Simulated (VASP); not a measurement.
# Band-edge properties of CsH (Pm-3m), part 6 of 6

The runs below take CsH at its given cell and follow the band edges through several levels. The start is a computed cell from the Materials Project.

VASP 6.6.1, plane waves and PAW; the level of theory is named at each step.

So far, least gap on mesh and path (eV): step 3 (bands on a dense mesh, LDA) 2.27; step 5 (bands with spin-orbit coupling, LDA, spin-orbit coupling) 2.27; step 8 (bands on the mesh of the strain series, LDA) 2.27; step 10 (bands of the strained cell, strain hydrostatic -0.5 %, LDA) 2.30; step 14 (bands of the strained cell, strain along x -0.5 %, LDA) 2.27.

## 16. Bands of the strained cell, strain along x 0.5 %

Level of this step: LDA; plane waves and PAW (Cs_sv, H) (VASP).

INCAR

```
SYSTEM = CsH
PREC = Accurate
ENCUT = 400
EDIFF = 1E-06
NELM = 100
ISMEAR = 0
SIGMA = 0.02
LREAL = .FALSE.
ALGO = Normal
GGA = CA
NBANDS = 17
LORBIT = 11
LWAVE = .FALSE.
LCHARG = .FALSE.
KPAR = 4
ISIF = 2
```

POSCAR

```
CsH
1.0
    3.8375010450      0.0000000000      0.0000000000
    0.0000000000      3.8184090000      0.0000000000
    0.0000000000      0.0000000000      3.8184090000
Cs H
1 1
Direct
    0.0000000000      0.0000000000      0.0000000000
    0.5000000000      0.5000000000      0.5000000000
```

KPOINTS

```
Automatic mesh
0
Gamma
8 8 8
0 0 0
```

KPOINTS_OPT

```
Line mode
16
Line-mode
Reciprocal
  0.00000000   0.00000000   0.00000000 GAMMA
  0.00000000   0.00000000   0.50000000 X

  0.00000000   0.00000000   0.50000000 X
  0.00000000   0.50000000   0.50000000 M

  0.00000000   0.50000000   0.50000000 M
  0.00000000   0.00000000   0.00000000 GAMMA

  0.00000000   0.00000000   0.00000000 GAMMA
  0.50000000   0.00000000   0.00000000 Z

  0.50000000   0.00000000   0.00000000 Z
  0.50000000   0.00000000   0.50000000 R

  0.50000000   0.00000000   0.50000000 R
  0.50000000   0.50000000   0.50000000 A

  0.50000000   0.50000000   0.50000000 A
  0.50000000   0.00000000   0.00000000 Z

  0.00000000   0.00000000   0.50000000 X
  0.50000000   0.00000000   0.50000000 R

  0.00000000   0.50000000   0.50000000 M
  0.50000000   0.50000000   0.50000000 A
```

The projector-augmented-wave data sets are Cs_sv and H (LDA family, release 64).

On the command line:

```sh
$ mpirun -np 4 vasp_std
```

What it wrote:

```text
[... set-up lines as in an earlier step ...]
 entering main loop
       N       E                     dE             d eps       ncg     rms          rms(c)
DAV:   1     0.331849166298E+02    0.33185E+02   -0.34981E+03  2550   0.404E+02
DAV:   2    -0.345809842403E+01   -0.36643E+02   -0.34838E+02  3475   0.859E+01
DAV:   3    -0.558345522803E+01   -0.21254E+01   -0.21202E+01  3016   0.201E+01
DAV:   4    -0.559361685899E+01   -0.10162E-01   -0.10161E-01  3194   0.159E+00
[...]
DAV:  11    -0.490024666731E+01   -0.16637E-05   -0.10452E-05  2875   0.779E-03    0.546E-03
DAV:  12    -0.490024522755E+01    0.14398E-05   -0.28787E-06  2806   0.439E-03    0.272E-03
DAV:  13    -0.490024527829E+01   -0.50745E-07   -0.23104E-07  1473   0.174E-03
   1 F= -.49002453E+01 E0= -.49002453E+01  d E =-.306978E-11
 Start KPOINTS_OPT (optional k-point list driver)
k-point batch [1-75\144]
       N       E                     dE             ncg
DAV:   1    -0.347281810847E+04   -0.15870E+05     2550
DAV:   2    -0.650455967410E+04   -0.30317E+04     3532
DAV:   3    -0.667907678924E+04   -0.17452E+03     2831
DAV:   4    -0.667992413631E+04   -0.84735E+00     3231
DAV:   5    -0.667992696395E+04   -0.28276E-02     2945
DAV:   6    -0.667992698029E+04   -0.16334E-04     3193
DAV:   7    -0.667992698042E+04   -0.13806E-06     2302
k-point batch [76-144\144]
       N       E                     dE             ncg
DAV:   1    -0.214903390021E+04   -0.24363E+05     2346
DAV:   2    -0.450996389405E+04   -0.23609E+04     3327
DAV:   3    -0.462564390000E+04   -0.11568E+03     2709
DAV:   4    -0.462616676072E+04   -0.52286E+00     2800
DAV:   5    -0.462616850791E+04   -0.17472E-02     2766
DAV:   6    -0.462616851742E+04   -0.95065E-05     2780
DAV:   7    -0.462616851750E+04   -0.84848E-07     2121
```

Wall time 21 s (4 MPI ranks of AMD EPYC 7R43, shared host); peak memory 0.68 GiB; 80 s of CPU time.

OUTCAR, selected parts (step 16):

```text
  Total       -0.7506485     -0.6863447     -0.6863447      0.0000000      0.0000000      0.0000000
  in kB      -21.4948189    -19.6534814    -19.6534814      0.0000000      0.0000000      0.0000000
  external PRESSURE =     -20.2672606 kB  Pullay stress =       0.0000000 kB

  FREE ENERGIE OF THE ION-ELECTRON SYSTEM (eV)
  ---------------------------------------------------
  free  energy   TOTEN  =        -4.9002452783 eV

  energy  without entropy=       -4.9002452783  energy(sigma->0) =       -4.90024528

[... 3 parts as in an earlier step ...]

[... 1 further part left out ...]
[key lines of the parts left out:]
E-fermi :   0.7330
```

The run ends at a pressure of -2.03 GPa.

## 17. Deformation of the gap

This step: gap under strain, LDA; plane waves and PAW (VASP 6.6.1).

The slopes are differences of the gaps above.

Derived from the runs above.

Linear strain along the axis, or along all three, without spin-orbit coupling; gaps are the least on mesh and path; a direction without two finished runs is left out; the two slopes differ by curvature, or where strain splits an edge or moves it to another point. Gap under strain:

| strain | gap at -0.5 % (eV) | gap unstrained (eV) | gap at +0.5 % (eV) | slope under compression (eV per unit strain) | slope under tension (eV per unit strain) |
| --- | --- | --- | --- | --- | --- |
| hydrostatic | 2.299 | 2.268 | 2.236 | -6.18 | -6.5 |
| along x | 2.271 | 2.268 | 2.246 | -0.62 | -4.48 |

## 18. Orbitals for bands with HSE06

This step: PBE; plane waves and PAW (Cs_sv, H) (VASP 6.6.1).

The hybrid starts from PBE orbitals, which saves many expensive cycles.

INCAR

```
SYSTEM = CsH
PREC = Accurate
ENCUT = 400
EDIFF = 1E-05
NELM = 100
ISMEAR = 0
SIGMA = 0.02
LREAL = .FALSE.
ALGO = Normal
GGA = PE
NBANDS = 11
LORBIT = 11
LWAVE = .TRUE.
LCHARG = .FALSE.
KPAR = 4
```

Edit POSCAR of step 16 so:

```diff
@@ -2,3 +2,3 @@
 1.0
-    3.8375010450      0.0000000000      0.0000000000
+    3.8184090000      0.0000000000      0.0000000000
     0.0000000000      3.8184090000      0.0000000000
```

KPOINTS

```
Automatic mesh
0
Gamma
4 4 4
0 0 0
```

On the command line:

```sh
$ mpirun -np 4 vasp_std
```

What it wrote:

```text
[banner, memory and clock lines left out]
running    4 mpi-ranks, on    1 nodes
 distrk:  each k-point on    1 cores,    4 groups
 distr:  one band on    1 cores,    1 groups

 POSCAR found type information on POSCAR CsH
 POSCAR found :  2 types and       2 ions
|                                                                             |
|               ----> ADVICE to this user running VASP <----                  |
|                                                                             |
|     You enforced a specific xc type in the INCAR file but a different       |
|     [... a line on the potential file left out ...]
|     I HOPE YOU KNOW WHAT YOU ARE DOING!                                     |
|                                                                             |

 LDA part: xc-table for (Slater+PW92), standard interpolation
 POSCAR, INCAR and KPOINTS ok, starting setup
 FFT: planning ... GRIDC
 FFT: planning ... GRID_SOFT
 FFT: planning ... GRID
 WAVECAR not read
 entering main loop
       N       E                     dE             d eps       ncg     rms          rms(c)
DAV:   1     0.352627648778E+02    0.35263E+02   -0.37890E+03   220   0.644E+02
DAV:   2    -0.301316758989E+01   -0.38276E+02   -0.37031E+02   265   0.112E+02
DAV:   3    -0.544639966536E+01   -0.24332E+01   -0.24300E+01   244   0.304E+01
DAV:   4    -0.546200120023E+01   -0.15602E-01   -0.15601E-01   264   0.280E+00
DAV:   5    -0.546205530020E+01   -0.54100E-04   -0.54100E-04   255   0.172E-01    0.379E+00
DAV:   6    -0.478514004143E+01    0.67692E+00   -0.71985E-01   235   0.308E+00    0.160E+00
DAV:   7    -0.463706153742E+01    0.14808E+00   -0.75260E-01   240   0.298E+00    0.604E-01
DAV:   8    -0.465608948198E+01   -0.19028E-01   -0.77688E-02   232   0.109E+00    0.396E-01
DAV:   9    -0.464766523019E+01    0.84243E-02   -0.21963E-02   226   0.525E-01    0.509E-02
DAV:  10    -0.464781320818E+01   -0.14798E-03   -0.16821E-03   250   0.184E-01    0.241E-02
DAV:  11    -0.464782808016E+01   -0.14872E-04   -0.25016E-05   229   0.230E-02    0.106E-02
DAV:  12    -0.464782908444E+01   -0.10043E-05   -0.15889E-05   225   0.179E-02
   1 F= -.46478291E+01 E0= -.46478291E+01  d E =-.305436E-12
 writing wavefunctions
```

It took 2.8 s on 4 MPI ranks; peak memory 0.45 GiB; 8.8 s of CPU time.

From OUTCAR (step 18):

```text
   k-points           NKPTS =     10   k-points in BZ     NKDIM =     10   number of bands    NBANDS=     11

   NELECT =      10.0000    total number of electrons

 E-fermi :   0.9211

 k-point     1 :       0.0000    0.0000    0.0000
  band No.  band energies     occupation
      1     -21.0432      2.00000
      2      -7.0973      2.00000
      3      -7.0973      2.00000
      4      -7.0973      2.00000
      5      -1.1547      2.00000
      6       4.1771      0.00000
      7       4.1771      0.00000
      8       7.9636      0.00000
      9      10.1573      0.00000
     10      10.1573      0.00000
    ...

  Total        0.0957938      0.0957938      0.0957938      0.0000000      0.0000000     -0.0000000
  in kB        2.7567696      2.7567696      2.7567696      0.0000000      0.0000000     -0.0000000
  external PRESSURE =       2.7567696 kB  Pullay stress =       0.0000000 kB

  FREE ENERGIE OF THE ION-ELECTRON SYSTEM (eV)
  ---------------------------------------------------
  free  energy   TOTEN  =        -4.6478290844 eV

  energy  without entropy=       -4.6478290844  energy(sigma->0) =       -4.64782908

[... 7 parts as in an earlier step ...]

[... 10 further parts left out ...]
```

The PAW data sets were made with LDA, a small mismatch for this functional.

A gap read on the k-mesh alone can miss the band edges.

This step gave:

- SCF cycles: 12
- bands: 11
- irreducible k-points: 10
- symmetry operations: 48
- free energy (TOTEN): -4.648 eV
- Fermi energy: 0.9211 eV
- pressure: 0.2757 GPa
- gap on the k-mesh: 2.627 eV
- least direct gap on the k-mesh: 2.722 eV

At this level the gap is 2.63 eV on the k-mesh of the self-consistent run, which can miss the band edges.

## 19. Bands with HSE06

This step: HSE06; plane waves and PAW (Cs_sv, H) (VASP 6.6.1).

A quarter of screened exact exchange corrects much of the semilocal gap error; its cost forces a coarser mesh.

INCAR

```
SYSTEM = CsH
PREC = Accurate
ENCUT = 400
EDIFF = 1E-06
NELM = 100
ISMEAR = 0
SIGMA = 0.02
LREAL = .FALSE.
ALGO = Normal
LHFCALC = .TRUE.
AEXX = 0.25
GGA = PE
HFSCREEN = 0.2
LASPH = .TRUE.
NBANDS = 11
PRECFOCK = Fast
LORBIT = 11
LWAVE = .FALSE.
LCHARG = .FALSE.
KPAR = 4
ISIF = 2
```

POSCAR is that of step 18.

KPOINTS is that of step 18.

KPOINTS_OPT

```
Line mode
8
Line-mode
Reciprocal
  0.00000000   0.00000000   0.00000000 GAMMA
  0.00000000   0.50000000   0.00000000 X

  0.00000000   0.50000000   0.00000000 X
  0.50000000   0.50000000   0.00000000 M

  0.50000000   0.50000000   0.00000000 M
  0.00000000   0.00000000   0.00000000 GAMMA

  0.00000000   0.00000000   0.00000000 GAMMA
  0.50000000   0.50000000   0.50000000 R

  0.50000000   0.50000000   0.50000000 R
  0.00000000   0.50000000   0.00000000 X

  0.50000000   0.50000000   0.00000000 M
  0.50000000   0.50000000   0.50000000 R
```

The WAVECAR or CHGCAR of an earlier step is read.

On the command line:

```sh
$ mpirun -np 4 vasp_std
```

What it wrote:

```text
[banner, memory and clock lines left out]
running    4 mpi-ranks, on    1 nodes
 distrk:  each k-point on    1 cores,    4 groups
 distr:  one band on    1 cores,    1 groups

 POSCAR found type information on POSCAR CsH
 POSCAR found :  2 types and       2 ions
 [... a notice as in an earlier step ...]

 LDA part: xc-table for (Slater+PW92), standard interpolation
 found WAVECAR, reading the header
 POSCAR, INCAR and KPOINTS ok, starting setup
 FFT: planning ... GRIDC
 FFT: planning ... GRID_SOFT
 FFT: planning ... GRID
 reading WAVECAR
 the WAVECAR file was read successfully
 initial charge from wavefunction
 entering main loop
       N       E                     dE             d eps       ncg     rms          rms(c)
DAV:   1    -0.527455841128E+01   -0.52746E+01   -0.57612E-01   223   0.477E+00    0.119E+00
DAV:   2    -0.528123782683E+01   -0.66794E-02   -0.75587E-03   238   0.580E-01    0.851E-01
DAV:   3    -0.528291438338E+01   -0.16766E-02   -0.10074E-03   238   0.219E-01    0.567E-01
DAV:   4    -0.528354879634E+01   -0.63441E-03   -0.30995E-04   235   0.121E-01    0.370E-01
DAV:   5    -0.528379766870E+01   -0.24887E-03   -0.80554E-05   235   0.643E-02    0.239E-01
DAV:   6    -0.528389903835E+01   -0.10137E-03   -0.24768E-05   232   0.362E-02    0.154E-01
DAV:   7    -0.528394230109E+01   -0.43263E-04   -0.89007E-06   211   0.218E-02    0.993E-02
DAV:   8    -0.528396157304E+01   -0.19272E-04   -0.34744E-06   199   0.137E-02    0.638E-02
DAV:   9    -0.528397085889E+01   -0.92858E-05   -0.14716E-06   199   0.893E-03    0.410E-02
DAV:  10    -0.528397541982E+01   -0.45609E-05   -0.52836E-07   119   0.556E-03    0.262E-02
DAV:  11    -0.528397766566E+01   -0.22458E-05   -0.22973E-07   119   0.371E-03    0.168E-02
DAV:  12    -0.528397901789E+01   -0.13522E-05   -0.90155E-08   119   0.234E-03    0.107E-02
DAV:  13    -0.528397977131E+01   -0.75343E-06   -0.56207E-08   119   0.177E-03
   1 F= -.52839798E+01 E0= -.52839798E+01  d E =-.617297E-19
 Start KPOINTS_OPT (optional k-point list driver)
k-point batch [1-10\48]
       N       E                     dE             ncg
DAV:   1    -0.432911681563E+03   -0.16711E+04      220
DAV:   2    -0.937057281603E+03   -0.50415E+03      241
DAV:   3    -0.988206699534E+03   -0.51149E+02      273
DAV:   4    -0.989015396584E+03   -0.80870E+00      284
DAV:   5    -0.989021142110E+03   -0.57455E-02      309
DAV:   6    -0.989021172812E+03   -0.30702E-04      305
DAV:   7    -0.989021172992E+03   -0.18015E-06      289
[...]
k-point batch [41-48\48]
       N       E                     dE             ncg
DAV:   1    -0.147740924726E+03   -0.31991E+04      176
DAV:   2    -0.451811676891E+03   -0.30407E+03      214
DAV:   3    -0.475382175792E+03   -0.23570E+02      212
DAV:   4    -0.475713735218E+03   -0.33156E+00      203
DAV:   5    -0.475715716719E+03   -0.19815E-02      217
DAV:   6    -0.475715728228E+03   -0.11509E-04      211
DAV:   7    -0.475715728308E+03   -0.79800E-07      176
```

Run time: 71 s. Hardware: 4 MPI ranks; peak memory 0.86 GiB; 4.7 min of CPU time.

OUTCAR, selected parts (step 19):

```text
   k-points           NKPTS =     10   k-points in BZ     NKDIM =     64   number of bands    NBANDS=     11

   NELECT =      10.0000    total number of electrons

  exchange ACFDT corr.  =         0.00000000  see jH, gK, PRB 81, 115126

 E-fermi :   0.3115

 k-point     1 :       0.0000    0.0000    0.0000
  band No.  band energies     occupation
      1     -23.2004      2.00000
      2      -8.2194      2.00000
      3      -8.2194      2.00000
      4      -8.2194      2.00000
      5      -1.9525      2.00000
      6       4.5945      0.00000
      7       4.5945      0.00000
      8       8.6182      0.00000
      9      10.9133      0.00000
     10      10.9133      0.00000
    ...

  Total        0.0319882      0.0319882      0.0319882      0.0000000      0.0000000     -0.0000000
  in kB        0.9205615      0.9205615      0.9205615      0.0000000      0.0000000     -0.0000000
  external PRESSURE =       0.9205615 kB  Pullay stress =       0.0000000 kB

  FREE ENERGIE OF THE ION-ELECTRON SYSTEM (eV)
  ---------------------------------------------------
  free  energy   TOTEN  =        -5.2839797713 eV

  energy  without entropy=       -5.2839797713  energy(sigma->0) =       -5.28397977

[... 8 parts as in an earlier step ...]

[... 9 further parts left out ...]
```

The k-mesh is coarse for exact exchange; levels may shift by about 0.1 eV on a finer one.

Numbers from this step:

| Property | Result |
| --- | --- |
| SCF cycles | 13 |
| free energy (TOTEN) | -5.284 eV |
| Fermi energy | 0.3115 eV |
| pressure | 0.09206 GPa |
| least gap on mesh and path | 3.595 eV |
| least direct gap on mesh and path | 3.658 eV |

The electronic bands at the labelled points (eV, zero at the valence-band top; v1 is the highest filled band, c1 the lowest empty one):

| point | v4 | v3 | v2 | v1 | c1 | c2 | c3 | c4 |
| --- | --- | --- | --- | --- | --- | --- | --- | --- |
| Γ | -8.41 | -8.41 | -8.41 | -2.14 | 4.40 | 4.40 | 8.43 | 10.72 |
| 0.43 of the way | -9.12 | -8.35 | -8.35 | -1.48 | 4.68 | 4.89 | 7.90 | 8.64 |
| X | -10.04 | -8.25 | -8.25 | -0.31 | 3.59 | 5.23 | 7.21 | 7.21 |
| 0.43 of the way | -9.90 | -8.86 | -8.19 | -0.69 | 4.43 | 6.30 | 6.67 | 7.53 |
| M | -9.67 | -9.67 | -8.10 | -1.32 | 5.53 | 7.48 | 7.85 | 7.85 |
| 0.43 of the way | -9.36 | -9.23 | -8.22 | -0.90 | 4.63 | 6.80 | 7.04 | 8.26 |
| Γ | -8.41 | -8.41 | -8.41 | -2.14 | 4.40 | 4.40 | 8.43 | 10.72 |
| 0.43 of the way | -9.04 | -8.88 | -8.88 | -0.91 | 5.90 | 5.90 | 6.84 | 7.53 |
| R | -9.44 | -9.44 | -9.44 | 0.00 | 3.66 | 3.66 | 3.66 | 12.93 |
| 0.43 of the way | -9.65 | -9.07 | -9.02 | -0.72 | 4.54 | 5.18 | 6.67 | 8.28 |
| X | -10.04 | -8.25 | -8.25 | -0.31 | 3.59 | 5.23 | 7.21 | 7.21 |
| jump to M | -9.67 | -9.67 | -8.10 | -1.32 | 5.53 | 7.48 | 7.85 | 7.85 |
| 0.57 of the way | -9.53 | -9.53 | -8.96 | -0.65 | 4.56 | 4.56 | 5.03 | 8.56 |
| R | -9.44 | -9.44 | -9.44 | 0.00 | 3.66 | 3.66 | 3.66 | 12.93 |

Of the projections kept (Cs, H), the largest for each band there; the rest of the weight can lie on other orbitals:

| point | v4 | v3 | v2 | v1 | c1 | c2 | c3 | c4 |
| --- | --- | --- | --- | --- | --- | --- | --- | --- |
| Γ | Cs 1.00 | Cs 1.00 | Cs 1.00 | H 0.79 | Cs 1.00 | Cs 1.00 | H 0.70 | Cs 1.00 |
| X | Cs 0.99 | Cs 1.00 | Cs 1.00 | H 0.74 | Cs 0.98 | Cs 1.00 | Cs 0.99 | Cs 0.99 |
| M | Cs 1.00 | Cs 1.00 | Cs 1.00 | H 0.83 | Cs 1.00 | Cs 0.57 | Cs 0.94 | Cs 0.94 |
| Γ | Cs 1.00 | Cs 1.00 | Cs 1.00 | H 0.79 | Cs 1.00 | Cs 1.00 | H 0.70 | Cs 1.00 |
| R | Cs 1.00 | Cs 1.00 | Cs 1.00 | H 1.00 | Cs 0.98 | Cs 0.98 | Cs 0.98 | Cs 1.00 |
| X | Cs 0.99 | Cs 1.00 | Cs 1.00 | H 0.74 | Cs 0.98 | Cs 1.00 | Cs 0.99 | Cs 0.99 |

The electronic bands as a text plot (rows in eV, shown from -8.0 to 6.6 only):

```
    6.3 |          +                                  +    +
    5.7 |         +   +++    ++        ++  +           ++ + +
    5.1 |  +++++++  ++   +++   +     ++  ++      +++++   +  ++
    4.5 |+++++     +        +++++++++      +++   +++  +      ++
    3.9 |     +++++                         +++++++    +++    +++
    3.3 |
    2.6 |
    2.0 |
    1.4 |
    0.8 |
    0.2 |                                     **                *
   -0.4 |      *****                       ***  ***   ****   ***
   -1.0 |    **     ***  ******        ****        ***    ***
   -1.6 |  **          **      *   ****
   -2.2 |**                     ***
   -2.8 |
   -3.4 |
   -4.0 |
   -4.7 |
   -5.3 |
   -5.9 |
   -6.5 |
   -7.1 |
   -7.7 |
         Γ      X      M          Γ            R        X|M     R
```

At this level the gap is 3.59 eV.

## 20. Outcome

| Property | Result |
| --- | --- |
| gap, LDA | 2.27 eV |
| gap with spin-orbit coupling | 2.27 eV |
| gap, HSE06 without spin-orbit coupling | 3.59 eV |
| electron masses, over the table's valid entries, with spin-orbit coupling | 0.28 to 0.40 electron masses |
| mean electronic dielectric constant | 3.87 |

In this Pm-3m structure the LDA gap is 2.27 eV and indirect; the smallest direct gap is 2.44 eV. Spin-orbit coupling changes the gap by -3 meV on the same mesh. HSE06, on a coarser mesh, gives 3.59 eV, 1.33 eV more. The masses of the two step lengths differ by up to 1 %, so the edges with valid masses are near parabolic there; other directions were not tested. Stretching all axes by 0.5 % moves the gap by -33 meV. Where a small direct gap sets a mass, a semilocal functional that makes the gap too small makes the mass too light; phonons, excitons and temperature are left out.

[Lines on the potential files, build, host, timing and source positions are cut from VASP's logs without a mark.]

[Logs are printed without paths, hosts, clocks, repeated set-up lines and the standing remarks that a program may print on its own settings, such as how far it seeks lower states.]

[Hosts, paths, dates, database ids (printed as entryN), source tags and the programs' standing remarks are cut or masked in the printed files.]

[In band tables of VASP the shares of atoms and orbitals are scaled to a sum of 1 inside the atoms' spheres.]

[Gaps and slopes under strain along one axis are those of the sampled path and mesh points; where strain splits equal valleys, another of them can be the edge.]
